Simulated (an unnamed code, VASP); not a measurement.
# HfS2 in two plane-wave programs, part 2 of 3

Wanted: the spread between two codes on one cell, functional and k mesh. Of the first pair: The structure shown is the start of the unnamed-code relaxation below; VASP solves that cell, so the two are compared at the walk's first step.

VASP 6.6.1 and the unnamed code.

So far: The structure; the unnamed code: relaxation, PBE, spin-orbit coupling.

## Step 3: VASP: single point, PBE, spin-orbit coupling, start cell, pair 1

Level of this step: PBE, spin-orbit coupling; plane waves and PAW (Hf_pv, S) (VASP).

The same cell, functional and mesh now go to VASP, with its own data sets.

Lines of VASP's logs that name or quote its potential files are left out.

The input, INCAR:

```
SYSTEM = HfS2
PREC = Accurate
ENCUT = 400
EDIFF = 1E-06
NELM = 200
ISMEAR = 0
SIGMA = 0.01
LREAL = .FALSE.
ALGO = Normal
GGA = PE
LNONCOLLINEAR = .TRUE.
MAGMOM = 0 0 0 0 0 0 0 0 0
NBANDS = 34
GGA_COMPAT = .FALSE.
LASPH = .TRUE.
LSORBIT = .TRUE.
LMAXMIX = 4
LORBIT = 11
LWAVE = .FALSE.
LCHARG = .FALSE.
ISIF = 2
EFERMI = MIDGAP
KPAR = 2
```

The input, POSCAR:

```
HfS2
1.0
    3.6312590000      0.0000000000      0.0000000000
   -1.8156300000      3.1447630000      0.0000000000
    0.0000000000      0.0000000000      6.8208620000
Hf S
1 2
Direct
    0.0000000000      0.0000000000      0.0000000000
    0.6666666667      0.3333333333      0.7890037212
    0.3333333333      0.6666666667      0.2109962788
```

The input, KPOINTS:

```
Automatic mesh
0
Gamma
9 9 4
0 0 0
```

The projector-augmented-wave data sets are Hf_pv and S (PBE family, release 64).

Run with:

```sh
$ mpirun -np 2 vasp_ncl
```

Numbers of over 12 decimals in the logs are rounded to 6 here.

What it wrote:

```text
[banner, memory and clock lines left out]
running    2 mpi-ranks, on    1 nodes
 distrk:  each k-point on    1 cores,    2 groups
 distr:  one band on    1 cores,    1 groups

 POSCAR found type information on POSCAR HfS
 POSCAR found :  2 types and       3 ions
 LDA part: xc-table for (Slater+PW92), standard interpolation
 POSCAR, INCAR and KPOINTS ok, starting setup
 FFT: planning ... GRIDC
 FFT: planning ... GRID_SOFT
 FFT: planning ... GRID
 WAVECAR not read
 entering main loop
       N       E                     dE             d eps       ncg     rms          rms(c)
DAV:   1     0.101296252170E+03    0.10130E+03   -0.91401E+03  3132   0.927E+02
DAV:   2    -0.176974805745E+02   -0.11899E+03   -0.11379E+03  3750   0.241E+02
DAV:   3    -0.252706789087E+02   -0.75732E+01   -0.75065E+01  3720   0.528E+01
DAV:   4    -0.254326798639E+02   -0.16200E+00   -0.16176E+00  3966   0.890E+00
DAV:   5    -0.254364258017E+02   -0.37459E-02   -0.37445E-02  3846   0.131E+00    0.557E+01
DAV:   6    -0.236728623769E+02    0.17636E+01   -0.37678E+00  3310   0.107E+01    0.386E+01
DAV:   7    -0.235807858987E+02    0.92076E-01   -0.93125E-01  3760   0.610E+00    0.188E+01
DAV:   8    -0.236088867463E+02   -0.28101E-01   -0.14155E-01  3864   0.200E+00    0.317E+00
DAV:   9    -0.235788847381E+02    0.30002E-01   -0.95360E-02  3318   0.178E+00    0.959E-01
DAV:  10    -0.235790290800E+02   -0.14434E-03   -0.15417E-02  3824   0.701E-01    0.484E-01
DAV:  11    -0.235790741824E+02   -0.45102E-04   -0.67430E-04  3556   0.153E-01    0.121E-01
DAV:  12    -0.235791032553E+02   -0.29073E-04   -0.30979E-05  3770   0.387E-02    0.675E-02
DAV:  13    -0.235791208199E+02   -0.17565E-04   -0.20332E-05  3140   0.284E-02    0.612E-02
DAV:  14    -0.235791236943E+02   -0.28744E-05   -0.12003E-05  3690   0.201E-02    0.125E-02
DAV:  15    -0.235791255190E+02   -0.18247E-05   -0.21474E-06  2930   0.106E-02    0.709E-03
DAV:  16    -0.235791256609E+02   -0.14187E-06   -0.14117E-07  2366   0.276E-03
   1 F= -.23579126E+02 E0= -.23579126E+02  d E =0.000000E+00  mag=     0.0000    -0.0000    -0.0000
```

OUTCAR, selected parts (step 3):

```text
ion  position               nearest neighbor table
   1  0.000  0.000  0.000-   2 2.54   3 2.54   3 2.54   2 2.54   2 2.54   3 2.54
   2  0.667  0.333  0.789-   1 2.54   1 2.54   1 2.54
   3  0.333  0.667  0.211-   1 2.54   1 2.54   1 2.54

  LATTYP: Found a hexagonal cell.
 ALAT       =     3.6312590000
 C/A-ratio  =     1.8783738643

 Subroutine GETGRP returns: Found 12 space group operations
 (whereof 12 operations were pure point group operations)

The static configuration has the point symmetry D_3d.

 Found     43 irreducible k-points:

   k-points           NKPTS =     43   k-points in BZ     NKDIM =     43   number of bands    NBANDS=     34

   dimension x,y,z NGX =    24 NGY =   24 NGZ =   48
   dimension x,y,z NGXF=    48 NGYF=   48 NGZF=   96

   ENCUT  =  400.0 eV  29.40 Ry    5.42 a.u.   5.92  5.92 11.12*2*pi/ulx,y,z

   NELECT =      22.0000    total number of electrons

 k-points in reciprocal lattice and weights: Automatic mesh
   0.00000000  0.00000000  0.00000000       0.003
   0.11111111  0.00000000  0.00000000       0.019
   0.22222222  0.00000000  0.00000000       0.019
   0.33333333  0.00000000  0.00000000       0.019
   0.44444444  0.00000000  0.00000000       0.019
   0.11111111  0.11111111  0.00000000       0.019
   0.22222222  0.11111111  0.00000000       0.037
   0.33333333  0.11111111  0.00000000       0.037
   0.44444444  0.11111111  0.00000000       0.019
[...]
0.33333333  0.22222222  0.50000000       0.037
   0.33333333  0.33333333  0.50000000       0.006

 average (electrostatic) potential at core
       1 -40.6344       2 -88.5257       3 -88.5257

 E-fermi :   2.4810

 k-point     1 :       0.0000    0.0000    0.0000
  band No.  band energies     occupation
    ...
     18       1.3074      1.00000
     19       1.7669      1.00000
     20       1.7669      1.00000
     21       1.8886      1.00000
     22       1.8886      1.00000
     23       3.8493      0.00000
     24       3.8493      0.00000
     25       3.8906      0.00000
     26       3.8906      0.00000
     27       4.5806      0.00000
    ...

 k-point     2 :       0.1111    0.0000    0.0000
  band No.  band energies     occupation
    ...
     18       0.9783      1.00000
     19       1.4579      1.00000
     20       1.4579      1.00000
     21       1.5575      1.00000
     22       1.5575      1.00000
     23       3.8829      0.00000
     24       3.8829      0.00000
     25       4.2791      0.00000
     26       4.2791      0.00000
     27       4.8131      0.00000
    ...

 k-point     3 :       0.2222    0.0000    0.0000
  band No.  band energies     occupation
    ...
     18      -0.3605      1.00000
     19       1.0076      1.00000
     20       1.0076      1.00000
     21       1.5079      1.00000
     22       1.5079      1.00000
     23       3.6117      0.00000
     24       3.6117      0.00000
     25       4.9658      0.00000
     26       4.9658      0.00000
     27       5.3151      0.00000
    ...

  Total        0.4490398      0.4490400      0.3657177     -0.0000001      0.0000000      0.0000000
  in kB        9.2365769      9.2365796      7.5226716     -0.0000015      0.0000000      0.0000000
  external PRESSURE =       8.6652760 kB  Pullay stress =       0.0000000 kB

  energy-cutoff  :      400.00
  volume of cell :       77.89
      direct lattice vectors                 reciprocal lattice vectors
     3.631259000  0.000000000  0.000000000     0.275386581  0.158994537  0.000000000
    -1.815630000  3.144763000  0.000000000     0.000000000  0.317988987  0.000000000
     0.000000000  0.000000000  6.820862000     0.000000000  0.000000000  0.146609036

 POSITION                                       TOTAL-FORCE (eV/Angst)
 -----------------------------------------------------------------------------------
      0.00000      0.00000      0.00000         0.000000      0.000000      0.000000
      1.81563      1.04825      5.38169        -0.000000      0.000000     -0.135783
     -0.00000      2.09651      1.43918         0.000000     -0.000000      0.135783
 -----------------------------------------------------------------------------------
    total drift:                               -0.000000      0.000000      0.000000

  FREE ENERGIE OF THE ION-ELECTRON SYSTEM (eV)
  ---------------------------------------------------
  free  energy   TOTEN  =       -23.5791256609 eV

  energy  without entropy=      -23.5791256609  energy(sigma->0) =      -23.57912566

 Spin-Orbit-Coupling matrix elements
 Ion:    1  E_soc:     -1.2842624
 Ion:    2  E_soc:     -0.0030357
 Ion:    3  E_soc:     -0.0030357

 total charge
# of ion       s       p       d       tot
------------------------------------------
    1        0.311   6.577   1.439   8.327
    2        1.341   2.430   0.000   3.772
    3        1.341   2.430   0.000   3.772
--------------------------------------------------
tot          2.994  11.438   1.439  15.870

 magnetization (x)
# of ion       s       p       d       tot
------------------------------------------
    1        0.000   0.000   0.000   0.000
    2        0.000   0.000   0.000   0.000
    3        0.000   0.000   0.000   0.000
--------------------------------------------------
tot          0.000   0.000   0.000   0.000

 magnetization (y)
# of ion       s       p       d       tot
------------------------------------------
    1        0.000   0.000   0.000   0.000
    2        0.000   0.000   0.000   0.000
    3       -0.000   0.000   0.000  -0.000
--------------------------------------------------
tot         -0.000   0.000   0.000  -0.000

 magnetization (z)
# of ion       s       p       d       tot
------------------------------------------
    1        0.000   0.000   0.000   0.000
    2        0.000   0.000   0.000   0.000
    3        0.000   0.000   0.000   0.000
--------------------------------------------------
tot          0.000   0.000   0.000   0.000

[... 3 further parts left out ...]
```

Harder data sets than Hf_pv exist (the GW ones), and pressures, volumes and forces can shift noticeably with them.

## Step 4: Differences

Known differences besides the potentials themselves: spin-orbit coupling enters by fully relativistic files in the unnamed code and inside the spheres in VASP; fixed occupations in the unnamed code, narrow Gaussian smearing in VASP; the data sets hold 38 valence electrons in the unnamed code (on its PAW fully relativistic soft_1 files) and 22 in VASP; the cutoff is 600 eV in the unnamed code and 400 eV in VASP. Total energies have different zeros and are not compared.

Forces (eV/Å; atoms numbered as in POSCAR):

| atom | unnamed code x, y, z | VASP x, y, z |
| --- | --- | --- |
| Hf1 | 0.000, 0.000, 0.000 | 0.000, 0.000, 0.000 |
| S2 | 0.000, 0.000, -0.185 | 0.000, 0.000, -0.136 |
| S3 | 0.000, 0.000, 0.185 | 0.000, 0.000, 0.136 |

The forces differ by 23 meV/Å r.m.s., which is 36.2 % of the r.m.s. force of 0.064 eV/Å (both taken over all components).

## Step 5: What the set-up changes

Further runs change the set-up of one program: the unnamed code's method, potentials or start, or VASP's data sets, cutoff or form of LDA. The table gives that difference for each run.

| run | r.m.s. force difference (meV/Å) |
| --- | --- |
| as above | 23 |
| VASP with the data sets Hf_sv and S and a cutoff of 520 eV | 18 |

## Step 6: unnamed code: relaxation, PBE, spin-orbit coupling

This run makes the geometry at which the two programs are then compared.

The structure compared here is the end of the unnamed-code relaxation.

This is the run of step 2 again, met here at its other cell.

## Step 7: VASP: single point, PBE, spin-orbit coupling, cell relaxed in part, pair 2

The same cell, functional and mesh now go to VASP, with its own data sets.

INCAR, as its differences from that of step 3:

```diff
@@ -2,3 +2,3 @@
 PREC = Accurate
-ENCUT = 400
+ENCUT = 500
 EDIFF = 1E-06
```

The input, POSCAR:

```
HfS2
1.0
    3.6485789984      0.0000000000      0.0000000000
   -1.8242894992      3.1597621003      0.0000000000
    0.0000000000      0.0000000000      6.7562595968
Hf S
1 2
Direct
    0.0000000000      0.0000000000      0.0000000000
    0.6666666667      0.3333333333      0.7858644719
    0.3333333333      0.6666666667      0.2141355281
```

KPOINTS is that of step 3.

Run with:

```sh
$ mpirun -np 2 vasp_ncl
```

What it wrote:

```text
[... set-up lines as in an earlier step ...]
 entering main loop
       N       E                     dE             d eps       ncg     rms          rms(c)
DAV:   1     0.113070024423E+03    0.11307E+03   -0.10183E+04  2988   0.110E+03
DAV:   2    -0.165793264494E+02   -0.12965E+03   -0.12382E+03  3758   0.264E+02
DAV:   3    -0.252859796821E+02   -0.87067E+01   -0.86298E+01  3716   0.578E+01
DAV:   4    -0.254767754277E+02   -0.19080E+00   -0.19051E+00  4020   0.978E+00
[...]
DAV:  14    -0.235831741066E+02   -0.27050E-05   -0.12100E-05  3674   0.204E-02    0.117E-02
DAV:  15    -0.235831758751E+02   -0.17684E-05   -0.21709E-06  3154   0.107E-02    0.636E-03
DAV:  16    -0.235831760188E+02   -0.14374E-06   -0.14053E-07  2328   0.267E-03
   1 F= -.23583176E+02 E0= -.23583176E+02  d E =0.000000E+00  mag=     0.0000    -0.0000    -0.0000
```

Parts of OUTCAR (step 7):

```text
  Total       -0.1834232     -0.1834232     -0.1521551     -0.0000000     -0.0000000     -0.0000000
  in kB       -3.7729432     -3.7729432     -3.1297711     -0.0000000     -0.0000000     -0.0000000
  external PRESSURE =      -3.5585525 kB  Pullay stress =       0.0000000 kB

 POSITION                                       TOTAL-FORCE (eV/Angst)
 -----------------------------------------------------------------------------------
      0.00000      0.00000      0.00000        -0.000000      0.000000      0.000000
      1.82429      1.05325      5.30950        -0.000000     -0.000000      0.051457
     -0.00000      2.10651      1.44676         0.000000      0.000000     -0.051457
 -----------------------------------------------------------------------------------
    total drift:                               -0.000000      0.000000      0.000000

  FREE ENERGIE OF THE ION-ELECTRON SYSTEM (eV)
  ---------------------------------------------------
  free  energy   TOTEN  =       -23.5831760188 eV

  energy  without entropy=      -23.5831760188  energy(sigma->0) =      -23.58317602

 magnetization (y)
# of ion       s       p       d       tot
------------------------------------------
    1       -0.000   0.000   0.000   0.000
    2        0.000   0.000   0.000   0.000
    3        0.000   0.000   0.000   0.000
--------------------------------------------------
tot         -0.000   0.000   0.000   0.000

 magnetization (z)
# of ion       s       p       d       tot
------------------------------------------
    1       -0.000   0.000   0.000  -0.000
    2        0.000   0.000   0.000   0.000
    3        0.000   0.000   0.000   0.000
--------------------------------------------------
tot         -0.000   0.000   0.000  -0.000

[... 2 parts as in an earlier step ...]

[... 2 further parts left out ...]
[key lines of the parts left out:]
E-fermi :   2.4874
```

The run ends at a pressure of -0.36 GPa, with forces up to 0.051 eV/Å.

## Step 8: Differences

What differs besides the data sets and the points named for the pairs above, as far as they apply: the data sets hold 38 valence electrons in the unnamed code (on its PAW fully relativistic soft_1 files) and 22 in VASP; the cutoff is 600 eV in the unnamed code and 500 eV in VASP; the unnamed code's pressure holds a Pulay correction, VASP's none. Total energies have different zeros and are not compared.

The two programs side by side:

| quantity | unnamed code | VASP | difference |
| --- | --- | --- | --- |
| pressure (GPa) | 0.04 | -0.36 | +0.40 |
| gap on the k mesh (eV) | 1.197 | 1.196 | +0.001 |

Forces (eV/Å; atoms numbered as in POSCAR):

| atom | unnamed code x, y, z | VASP x, y, z |
| --- | --- | --- |
| Hf1 | 0.000, 0.000, 0.000 | 0.000, 0.000, 0.000 |
| S2 | 0.000, 0.000, 0.000 | 0.000, 0.000, 0.051 |
| S3 | 0.000, 0.000, 0.000 | 0.000, 0.000, -0.051 |

The forces differ by 24 meV/Å r.m.s., where the r.m.s. force is 0.000 eV/Å in the unnamed code and 0.024 eV/Å in VASP: the atoms lie near their places of rest in the unnamed code, so a percentage would say little (all taken over all components). A gap on the mesh is an upper bound, since the band edges may lie between its points.

(Part 2 of 3 ends here.)

[Lines on the potential files, build, host, timing and source positions are cut from VASP's logs without a mark.]

[Logs are printed without paths, hosts, clocks, repeated set-up lines and the standing remarks that a program may print on its own settings, such as how far it seeks lower states.]

[Hosts, paths, dates, database ids (printed as entryN), source tags and the programs' standing remarks are cut or masked in the printed files.]

[VASP runs that did not converge can be left out without a line of their own.]
